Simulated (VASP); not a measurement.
# Which native defect does ZrC form most easily?, part 6 of 6

Which native defect is cheapest in ZrC, and how does that change with the growth condition? The start is a cell from a database of measured crystal structures.

VASP 6.6.1, plane waves and PAW; the level of theory is named at each step.

So far, formation energy of the neutral defect (eV): step 7 (energies of this defect, 53 atoms, defect vacancy, element …) 9.65; step 9 (Zr27C26, element C, defect C vacancy) 1.13.

The database entry behind the starting cell differs from later determinations by our own check (an axis about 0.7 % long against later determinations), so it need not match the best structure at ambient conditions.

### Step 10. The defect cell, 54 atoms, defect Zr on the C site

This step: PBEsol; plane waves and PAW (Zr_sv, C) (VASP 6.6.1).

System of this step: Zr14C13. The cell holds 54 atoms: 28 Zr and 26 C. Cell: a = 9.910 Å, b = 9.910 Å, c = 9.910 Å, α = 60.0°, β = 60.0°, γ = 60.0°. It derives from ZrC. Nearest the centre at fractional (0.000, 0.000, 0.000): Zr28 at 0.00 Å, Zr21 at 2.34 Å, Zr9 at 2.34 Å, Zr25 at 2.34 Å, Zr7 at 2.34 Å, Zr3 at 2.34 Å, Zr19 at 2.34 Å, C30 at 3.30 Å.

INCAR

```
SYSTEM = Zr14C13
PREC = Normal
ENCUT = 400
EDIFF = 1E-05
NELM = 120
ISMEAR = 1
SIGMA = 0.2
LREAL = Auto
ALGO = Fast
GGA = PS
NBANDS = 264
LASPH = .TRUE.
LORBIT = 11
LWAVE = .FALSE.
LCHARG = .TRUE.
KPAR = 4
NCORE = 2
IBRION = 2
NSW = 50
ISIF = 2
EDIFFG = -0.03
POTIM = 0.4
MAXMIX = 40
ISYM = 2
```

POSCAR

```
Zr14C13
1.0
    0.0000000000      7.0072393374      7.0072393374
    7.0072393374      0.0000000000      7.0072393374
    7.0072393374      7.0072393374      0.0000000000
Zr C
28 26
Direct
    0.1666666700      0.1666666700      0.1666666700
    0.1666666700      0.1666666700      0.5000000000
    0.1666666700      0.1666666700      0.8333333300
    0.1666666700      0.5000000000      0.1666666700
    0.1666666700      0.5000000000      0.5000000000
    0.1666666700      0.5000000000      0.8333333300
    0.1666666700      0.8333333300      0.1666666700
    0.1666666700      0.8333333300      0.5000000000
    0.1666666700      0.8333333300      0.8333333300
    0.5000000000      0.1666666700      0.1666666700
    0.5000000000      0.1666666700      0.5000000000
    0.5000000000      0.1666666700      0.8333333300
    0.5000000000      0.5000000000      0.1666666700
    0.5000000000      0.5000000000      0.5000000000
    0.5000000000      0.5000000000      0.8333333300
    0.5000000000      0.8333333300      0.1666666700
    0.5000000000      0.8333333300      0.5000000000
    0.5000000000      0.8333333300      0.8333333300
    0.8333333300      0.1666666700      0.1666666700
    0.8333333300      0.1666666700      0.5000000000
    0.8333333300      0.1666666700      0.8333333300
    0.8333333300      0.5000000000      0.1666666700
    0.8333333300      0.5000000000      0.5000000000
    0.8333333300      0.5000000000      0.8333333300
    0.8333333300      0.8333333300      0.1666666700
    0.8333333300      0.8333333300      0.5000000000
    0.8333333300      0.8333333300      0.8333333300
    0.0000000000      0.0000000000      0.0000000000
    0.0000000000      0.0000000000      0.3333333300
    0.0000000000      0.0000000000      0.6666666700
    0.0000000000      0.3333333300      0.0000000000
    0.0000000000      0.3333333300      0.3333333300
    0.0000000000      0.3333333300      0.6666666700
    0.0000000000      0.6666666700      0.0000000000
    0.0000000000      0.6666666700      0.3333333300
    0.0000000000      0.6666666700      0.6666666700
    0.3333333300      0.0000000000      0.0000000000
    0.3333333300      0.0000000000      0.3333333300
    0.3333333300      0.0000000000      0.6666666700
    0.3333333300      0.3333333300      0.0000000000
    0.3333333300      0.3333333300      0.3333333300
    0.3333333300      0.3333333300      0.6666666700
    0.3333333300      0.6666666700      0.0000000000
    0.3333333300      0.6666666700      0.3333333300
    0.3333333300      0.6666666700      0.6666666700
    0.6666666700      0.0000000000      0.0000000000
    0.6666666700      0.0000000000      0.3333333300
    0.6666666700      0.0000000000      0.6666666700
    0.6666666700      0.3333333300      0.0000000000
    0.6666666700      0.3333333300      0.3333333300
    0.6666666700      0.3333333300      0.6666666700
    0.6666666700      0.6666666700      0.0000000000
    0.6666666700      0.6666666700      0.3333333300
    0.6666666700      0.6666666700      0.6666666700
```

KPOINTS

```
Automatic mesh
0
Gamma
3 3 3
0 0 0
```

PAW data sets: Zr_sv and C (PBE family, release 64).

Launch:

```bash
> mpirun -np 8 vasp_std
```

Log:

```text
[... set-up lines as in an earlier step ...]
 entering main loop
       N       E                     dE             d eps       ncg     rms          rms(c)
DAV:   1     0.391088899829E+04    0.39109E+04   -0.20067E+05  2112   0.140E+03
DAV:   2    -0.170128320364E+03   -0.40810E+04   -0.39359E+04  2384   0.451E+02
DAV:   3    -0.587982964238E+03   -0.41785E+03   -0.40907E+03  3120   0.116E+02
DAV:   4    -0.621446971933E+03   -0.33464E+02   -0.33351E+02  3096   0.282E+01
[...]
RMM:  16    -0.541149979669E+03    0.11599E-03   -0.65312E-03  3511   0.113E-01    0.939E-02
RMM:  17    -0.541150224956E+03   -0.24529E-03   -0.30164E-03  3617   0.712E-02    0.578E-02
RMM:  18    -0.541150342079E+03   -0.11712E-03   -0.12014E-03  3584   0.460E-02    0.415E-02
WARNING in EDDRMM: call to ZHEGV failed, returncode =   6  3    182
RMM:  19    -0.541150403852E+03   -0.61773E-04   -0.55752E-04  3364   0.323E-02    0.258E-02
RMM:  20    -0.541150426626E+03   -0.22774E-04   -0.29335E-04  3179   0.240E-02    0.311E-02
WARNING in EDDRMM: call to ZHEGV failed, returncode =   8  4     55
[...]
WARNING in EDDRMM: call to ZHEGV failed, returncode =   6  3     63
WARNING in EDDRMM: call to ZHEGV failed, returncode =   6  3    152
   3 F= -.54502918E+03 E0= -.54502818E+03  d E =-.387873E+01
   4 F= -.54513569E+03 E0= -.54513109E+03  d E =-.398524E+01
   5 F= -.54513847E+03 E0= -.54513442E+03  d E =-.398802E+01
[...]
WARNING in EDDRMM: call to ZHEGV failed, returncode =   8  4    223
   6 F= -.54531011E+03 E0= -.54530800E+03  d E =-.171643E+00
[...]
WARNING in EDDRMM: call to ZHEGV failed, returncode =   6  3    202
   7 F= -.54532350E+03 E0= -.54532205E+03  d E =-.185036E+00
   8 F= -.54533094E+03 E0= -.54533010E+03  d E =-.744059E-02
[...]
WARNING in EDDRMM: call to ZHEGV failed, returncode =   6  3    169
   9 F= -.54533102E+03 E0= -.54533012E+03  d E =-.751621E-02
[...]
WARNING in EDDRMM: call to ZHEGV failed, returncode =   6  3    175
WARNING in EDDRMM: call to ZHEGV failed, returncode =   6  3    176
  10 F= -.54533227E+03 E0= -.54533127E+03  d E =-.125120E-02
 trial-energy change:   -0.001251  1 .order   -0.001246   -0.001984   -0.000508
 step:   1.5835(harm=  1.5835)  dis= 0.00256  next Energy=  -545.332351 (dE=-0.133E-02)
 reached required accuracy - stopping structural energy minimisation
```

The job ended after 9.1 min (8 MPI ranks of AMD EPYC 7R43, shared host; peak memory 3 GiB).

OUTCAR, selected parts (step 10):

```text
  Total       23.0419857     23.0419857     23.0419857     -0.0000000      0.0000000      0.0000000
  in kB       53.6487534     53.6487534     53.6487534     -0.0000000      0.0000000      0.0000000
  external PRESSURE =      53.6487534 kB  Pullay stress =       0.0000000 kB

 POSITION                                       TOTAL-FORCE (eV/Angst)
 -----------------------------------------------------------------------------------
      2.33630      2.33630      2.33630        -0.007799     -0.007799     -0.007799
      4.67094      4.67094      2.33630         0.007799      0.007799     -0.007799
      7.00724      7.00724      2.61573         0.000000     -0.000000     -0.007454
      4.67094      2.33630      4.67094         0.007799     -0.007799      0.007799
      7.00724      4.66395      4.66395         0.000000     -0.005078     -0.005078
      9.35053      7.00724      4.66395         0.005078     -0.000000     -0.005078
      7.00724      2.61573      7.00724         0.000000     -0.007454     -0.000000
      9.35053      4.66395      7.00724         0.005078     -0.005078     -0.000000
     11.39875      7.00724      7.00724         0.007454     -0.000000     -0.000000
      2.33630      4.67094      4.67094        -0.007799      0.007799      0.007799
      4.66395      7.00724      4.66395        -0.005078     -0.000000     -0.005078
      7.00724      9.35053      4.66395         0.000000      0.005078     -0.005078
      4.66395      4.66395      7.00724        -0.005078     -0.005078     -0.000000
      7.00724      7.00724      7.00724         0.000000     -0.000000     -0.000000
[...]
-----------------------------------------------------------------------------------
    total drift:                               -0.000000     -0.000000     -0.000000

  FREE ENERGIE OF THE ION-ELECTRON SYSTEM (eV)
  ---------------------------------------------------
  free  energy   TOTEN  =      -545.3322689819 eV

  energy  without entropy=     -545.3292784551  energy(sigma->0) =     -545.33127214

[... 2 parts as in an earlier step ...]

[... 2 further parts left out ...]
[key lines of the parts left out:]
E-fermi :  10.1326
```

Relaxation path:

```tsv
step	energy less that of the first step (eV)	largest force (eV/Å)
1	0.0000	4.1723
2	-3.2866	2.3523
3	-3.8787	1.3742
4	-3.9852	0.8748
5	-3.9880	0.9349
6	-4.1597	0.2168
7	-4.1731	0.1430
8	-4.1805	0.0553
9	-4.1806	0.0460
10	-4.1818	0.0135
```

The atoms that moved most (Å):

```tsv
atom	dx	dy	dz	length
Zr3	0.000	0.000	0.280	0.280
Zr7	0.000	0.280	0.000	0.280
Zr19	0.280	0.000	0.000	0.280
Zr9	-0.280	0.000	0.000	0.280
Zr21	0.000	-0.280	0.000	0.280
Zr25	0.000	0.000	-0.280	0.280
C45	-0.044	0.000	0.000	0.044
C44	0.000	0.044	0.000	0.044
```

The run ended after 10 ionic steps, 4.182 eV below its first step, once the forces on the free atoms met EDIFFG = -0.03.

The 6 first neighbours (Zr) lie 2.34 Å from the site in the perfect crystal and 2.62 Å on average after the relaxation (+12.0 %).

### Step 11. This defect's formation energies, 54 atoms, defect substitution, element C

This step: point defect, PBEsol; plane waves and PAW (VASP 6.6.1).

Derived from the runs above.

E_f is E(defect cell) less E(perfect cell), corrected for the atoms exchanged with their references.

References, in eV an atom: C -9.632 (crystal Fd-3m) and Zr -9.083 (crystal P6_3/mmc). They were run at the supercell's cutoff and functional, without U, and count each element from its own phase.

### Step 12. The defect cell, 54 atoms, defect C on the Zr site

This step: PBEsol; plane waves and PAW (C, Zr_sv) (VASP 6.6.1).

System of this step: Zr13C14. The cell holds 54 atoms: 28 C and 26 Zr. Cell: a = 9.910 Å, b = 9.910 Å, c = 9.910 Å, α = 60.0°, β = 60.0°, γ = 60.0°. It derives from ZrC. Nearest the centre at fractional (0.167, 0.167, 0.167): C1 at 0.00 Å, C14 at 2.34 Å, C12 at 2.34 Å, C6 at 2.34 Å, C5 at 2.34 Å, C11 at 2.34 Å, C3 at 2.34 Å, Zr30 at 3.30 Å.

Changes to INCAR since step 10:

```diff
@@ -1,2 +1,2 @@
-SYSTEM = Zr14C13
+SYSTEM = Zr13C14
 PREC = Normal
@@ -10,3 +10,3 @@
 GGA = PS
-NBANDS = 264
+NBANDS = 256
 LASPH = .TRUE.
```

POSCAR

```
Zr13C14
1.0
    0.0000000000      7.0072393374      7.0072393374
    7.0072393374      0.0000000000      7.0072393374
    7.0072393374      7.0072393374      0.0000000000
C Zr
28 26
Direct
    0.1666666700      0.1666666700      0.1666666700
    0.0000000000      0.0000000000      0.0000000000
    0.0000000000      0.0000000000      0.3333333300
    0.0000000000      0.0000000000      0.6666666700
    0.0000000000      0.3333333300      0.0000000000
    0.0000000000      0.3333333300      0.3333333300
    0.0000000000      0.3333333300      0.6666666700
    0.0000000000      0.6666666700      0.0000000000
    0.0000000000      0.6666666700      0.3333333300
    0.0000000000      0.6666666700      0.6666666700
    0.3333333300      0.0000000000      0.0000000000
    0.3333333300      0.0000000000      0.3333333300
    0.3333333300      0.0000000000      0.6666666700
    0.3333333300      0.3333333300      0.0000000000
    0.3333333300      0.3333333300      0.3333333300
    0.3333333300      0.3333333300      0.6666666700
    0.3333333300      0.6666666700      0.0000000000
    0.3333333300      0.6666666700      0.3333333300
    0.3333333300      0.6666666700      0.6666666700
    0.6666666700      0.0000000000      0.0000000000
    0.6666666700      0.0000000000      0.3333333300
    0.6666666700      0.0000000000      0.6666666700
    0.6666666700      0.3333333300      0.0000000000
    0.6666666700      0.3333333300      0.3333333300
    0.6666666700      0.3333333300      0.6666666700
    0.6666666700      0.6666666700      0.0000000000
    0.6666666700      0.6666666700      0.3333333300
    0.6666666700      0.6666666700      0.6666666700
    0.1666666700      0.1666666700      0.5000000000
    0.1666666700      0.1666666700      0.8333333300
    0.1666666700      0.5000000000      0.1666666700
    0.1666666700      0.5000000000      0.5000000000
    0.1666666700      0.5000000000      0.8333333300
    0.1666666700      0.8333333300      0.1666666700
    0.1666666700      0.8333333300      0.5000000000
    0.1666666700      0.8333333300      0.8333333300
    0.5000000000      0.1666666700      0.1666666700
    0.5000000000      0.1666666700      0.5000000000
    0.5000000000      0.1666666700      0.8333333300
    0.5000000000      0.5000000000      0.1666666700
    0.5000000000      0.5000000000      0.5000000000
    0.5000000000      0.5000000000      0.8333333300
    0.5000000000      0.8333333300      0.1666666700
    0.5000000000      0.8333333300      0.5000000000
    0.5000000000      0.8333333300      0.8333333300
    0.8333333300      0.1666666700      0.1666666700
    0.8333333300      0.1666666700      0.5000000000
    0.8333333300      0.1666666700      0.8333333300
    0.8333333300      0.5000000000      0.1666666700
    0.8333333300      0.5000000000      0.5000000000
    0.8333333300      0.5000000000      0.8333333300
    0.8333333300      0.8333333300      0.1666666700
    0.8333333300      0.8333333300      0.5000000000
    0.8333333300      0.8333333300      0.8333333300
```

KPOINTS is that of step 10.

The projector-augmented-wave data sets are C and Zr_sv (PBE family, release 64).

Launch:

```bash
> mpirun -np 8 vasp_std
```

Log:

```text
[banner, memory and clock lines left out]
running    8 mpi-ranks, on    1 nodes
[...]
[... a notice as in an earlier step ...]

 LDA part: xc-table for (Slater+PW92), standard interpolation
 POSCAR, INCAR and KPOINTS ok, starting setup
[...]
entering main loop
       N       E                     dE             d eps       ncg     rms          rms(c)
DAV:   1     0.365906625808E+04    0.36591E+04   -0.19242E+05  2048   0.138E+03
DAV:   2    -0.195594493688E+03   -0.38547E+04   -0.37153E+04  2328   0.442E+02
DAV:   3    -0.590526596952E+03   -0.39493E+03   -0.38647E+03  3032   0.113E+02
DAV:   4    -0.622605638792E+03   -0.32079E+02   -0.32013E+02  2968   0.279E+01
[...]
RMM:  15    -0.542620117910E+03   -0.82373E-03   -0.85083E-03  3619   0.103E-01    0.484E-02
RMM:  16    -0.542620486763E+03   -0.36885E-03   -0.35342E-03  3491   0.752E-02    0.296E-02
RMM:  17    -0.542620651359E+03   -0.16460E-03   -0.18299E-03  3291   0.532E-02    0.394E-02
WARNING in EDDRMM: call to ZHEGV failed, returncode =   8  4    117
[...]
[... from here on, the cycles between the ionic steps are left out ...]
   2 F= -.54275049E+03 E0= -.54275283E+03  d E =-.129645E+00
[...]
WARNING in EDDRMM: call to ZHEGV failed, returncode =   8  4    110
[...]
WARNING in EDDRMM: call to ZHEGV failed, returncode =   6  3    188
WARNING in EDDRMM: call to ZHEGV failed, returncode =   8  4    187
WARNING in EDDRMM: call to ZHEGV failed, returncode =   8  4    189
[...]
WARNING in EDDRMM: call to ZHEGV failed, returncode =   6  3    100
WARNING in EDDRMM: call to ZHEGV failed, returncode =   6  3    101
   3 F= -.54275353E+03 E0= -.54275593E+03  d E =-.132680E+00
   4 F= -.54277007E+03 E0= -.54277254E+03  d E =-.165469E-01
   5 F= -.54277390E+03 E0= -.54277645E+03  d E =-.203771E-01
   6 F= -.54277393E+03 E0= -.54277648E+03  d E =-.204025E-01
[...]
WARNING in EDDRMM: call to ZHEGV failed, returncode =   6  3    123
[...]
WARNING in EDDRMM: call to ZHEGV failed, returncode =   8  4    193
   7 F= -.54277657E+03 E0= -.54277906E+03  d E =-.264568E-02
 trial-energy change:   -0.002646  1 .order   -0.002595   -0.003952   -0.001237
 step:   1.6746(harm=  1.7491)  dis= 0.00659  next Energy=  -542.776821 (dE=-0.289E-02)
 reached required accuracy - stopping structural energy minimisation
```

The job ended after 9.1 min (8 MPI ranks; peak memory 2.8 GiB; 58 min of CPU time).

OUTCAR, selected parts (step 12):

```text
  Total       -8.7014110     -8.7014110     -8.7014110     -0.0000000     -0.0000000      0.0000000
  in kB      -20.2595323    -20.2595323    -20.2595323     -0.0000000     -0.0000000      0.0000000
  external PRESSURE =     -20.2595323 kB  Pullay stress =       0.0000000 kB

 POSITION                                       TOTAL-FORCE (eV/Angst)
 -----------------------------------------------------------------------------------
      2.33575      2.33575      2.33575        -0.000000     -0.000000     -0.000000
      0.00823      0.00823      0.00823        -0.015512     -0.015512     -0.015512
      9.34299      9.34299     13.97382        -0.000000     -0.000000     -0.028449
      4.66327      4.66327      0.00823         0.015512      0.015512     -0.015512
      9.34299     13.97382      9.34299        -0.000000     -0.028449     -0.000000
      4.71215      9.34299      9.34299         0.028449     -0.000000     -0.000000
      7.00631      4.67243      2.33575         0.004421     -0.004421     -0.000000
      4.66327      0.00823      4.66327         0.015512     -0.015512      0.015512
      7.00631      2.33575      4.67243         0.004421     -0.000000     -0.004421
      9.34299      4.67243      4.67243        -0.000000     -0.004421     -0.004421
     13.97382      9.34299      9.34299        -0.028449     -0.000000     -0.000000
      9.34299      4.71215      9.34299        -0.000000      0.028449     -0.000000
      4.67243      7.00631      2.33575        -0.004421      0.004421     -0.000000
      9.34299      9.34299      4.71215        -0.000000     -0.000000      0.028449
[...]
-----------------------------------------------------------------------------------
    total drift:                                0.000389      0.000453      0.001159

  FREE ENERGIE OF THE ION-ELECTRON SYSTEM (eV)
  ---------------------------------------------------
  free  energy   TOTEN  =      -542.7765747866 eV

  energy  without entropy=     -542.7840425614  energy(sigma->0) =     -542.77906404

[... 3 parts as in an earlier step ...]

[... 1 further part left out ...]
[key lines of the parts left out:]
E-fermi :   9.3053
```

Step by step:

```tsv
step	energy less that of the first step (eV)	largest force (eV/Å)
1	0.0000	0.5806
2	-0.1296	0.2278
3	-0.1327	0.1887
4	-0.1492	0.1218
5	-0.1531	0.0730
6	-0.1531	0.0669
7	-0.1557	0.0284
```

The atoms that moved most (Å):

```tsv
atom	dx	dy	dz	length
C3	0.000	0.000	-0.041	0.041
C5	0.000	-0.041	0.000	0.041
C6	0.041	0.000	0.000	0.041
C12	0.000	0.041	0.000	0.041
C11	-0.041	0.000	0.000	0.041
C14	0.000	0.000	0.041	0.041
Zr29	-0.018	-0.018	0.000	0.026
Zr31	-0.018	0.000	-0.018	0.026
```

The run ended after 7 ionic steps, 0.156 eV below its first step, once the forces on the free atoms met EDIFFG = -0.03.

The 6 first neighbours (C) lie 2.34 Å from the site in the perfect crystal and 2.38 Å on average after the relaxation (+1.7 %).

### Step 13. This defect's formation energies, 54 atoms, defect substitution, element Zr

This step: point defect, PBEsol; plane waves and PAW (VASP 6.6.1).

This step runs nothing: it gathers the runs above.

E_f is E(defect cell) less E(perfect cell), corrected for the atoms exchanged with their references.

References, in eV an atom: C -9.632 (crystal Fd-3m) and Zr -9.083 (crystal P6_3/mmc). They were run at the supercell's cutoff and functional, without U, and count each element from its own phase.

### Step 14. All defects in both limits

This step: native point defects, PBEsol; plane waves and PAW (VASP 6.6.1).

No new run; the numbers come from the runs before.

Neutral cells; the limits come from the host's formation enthalpy alone. Formation energies:

```tsv
defect	charge	formation energy, Zr-rich (eV)	formation energy, C-rich (eV)
Zr vacancy	0	9.654	7.792
C vacancy	0	-0.731	1.132
Zr on the C site	0	7.854	11.58
C on the Zr site	0	15.23	11.51
```

### Step 15. Results

| Item | Value |
| --- | --- |
| host formation enthalpy | -0.931 eV/atom |

In words: In the Zr-rich limit the cheapest defect is the C vacancy, at -0.73 eV. A negative value means that the stoichiometric crystal is not stable at this limit, which then lies outside its range. In the C-rich limit the cheapest defect is the C vacancy, at 1.13 eV. The supercell of 54 atoms is small. Potential shifts are not applied, only the charges listed were run, and a negative energy can also mean that the host's structure gives way. Each defect was run on one site, no other kinds were tried, and all belong to one structure, the phase of space group Fm-3m. The limits are set by the pure elements; where other compounds of the two lie between, the true range is narrower and the order of defects can differ.

[Lines on the potential files, build, host, timing and source positions are cut from VASP's logs without a mark.]

[Logs are printed without paths, hosts, clocks, repeated set-up lines and the standing remarks that a program may print on its own settings, such as how far it seeks lower states.]

[Hosts, paths, dates, database ids (printed as entryN), source tags and the programs' standing remarks are cut or masked in the printed files.]

[Runs that stopped without an error message from VASP are left out.]

[In band tables of VASP the shares of atoms and orbitals are scaled to a sum of 1 inside the atoms' spheres.]
